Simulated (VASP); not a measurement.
Write the native input for VASP 6.6.1 that does the following.

```yaml
Task: single point
Functional: PBE
Potentials_or_basis: VASP PAW PBE potentials, release 64 (Zr_sv, Ti_sv, B)
Cutoff: 520 eV
k_mesh: 6 × 2 × 6
Occupations: gaussian, width 0.1 eV
Spin: no spin polarisation
Dipole_correction: no
Further_INCAR_settings: ALGO = Normal; EDIFF = 1e-07; NBANDS = 29
```

The structure of Zr2TiB2 lies in POSCAR:

```
Zr2TiB2
1.0
    3.1582162297      0.0000000000     -0.0120156907
    0.0000000000      8.5103789547      0.0000000000
   -1.5676628865      0.0000000000      2.7417965780
Zr Ti B
2 1 2
Direct
    0.6333402557      0.2063941469      0.5665467221
    0.6333402557      0.7936058531      0.5665467221
    0.9675828174      0.5000000000      0.2324131647
    0.2999960682      0.0000000000      0.8999122972
    0.9666886713      0.0000000000      0.2332395397
```

The input as run:

INCAR

```
ALGO     = Normal         # electronic algorithm
EDIFF    = 1E-7           # SCF threshold, eV
ENCUT    = 520            # plane-wave cutoff, eV
GGA      = PE             # functional
ISIF     = 2              # what is computed and relaxed
ISMEAR   = 0              # smearing method
LASPH    = True           # aspherical terms in the spheres
LCHARG   = False          # write CHGCAR
LREAL    = False          # projectors in reciprocal space
LWAVE    = False          # write WAVECAR
NBANDS   = 29             # bands
NELM     = 60             # most SCF steps
PREC     = Accurate       # precision mode
SIGMA    = 0.1            # smearing width, eV
```

KPOINTS

```
k-points
0
Gamma
  6 2 6
```

Potentials or basis: VASP PAW PBE potentials, release 64 (Zr_sv, Ti_sv, B).

Run with:

```console
$ cat potpaw_PBE.64/Zr_sv/POTCAR potpaw_PBE.64/Ti_sv/POTCAR potpaw_PBE.64/B/POTCAR > POTCAR
$ mpirun -np 1 vasp_std > vasp.out
```

Results of the run:

| Property | Result |
| --- | --- |
| Pressure | 0.0 GPa |
| Largest force | 0.013 eV/Å |
| Band gap on the k mesh | zero (bands 21 and 22 overlap by 0.98 eV) |

Caveat: the k points lie up to 0.38 Å⁻¹ apart, too coarse for converged energies and pressures of a metal.

It took 83 s on 1 thread of Intel(R) Xeon(R) 6975P-C (Granite Rapids), on a shared host, peak memory 0.22 GiB.
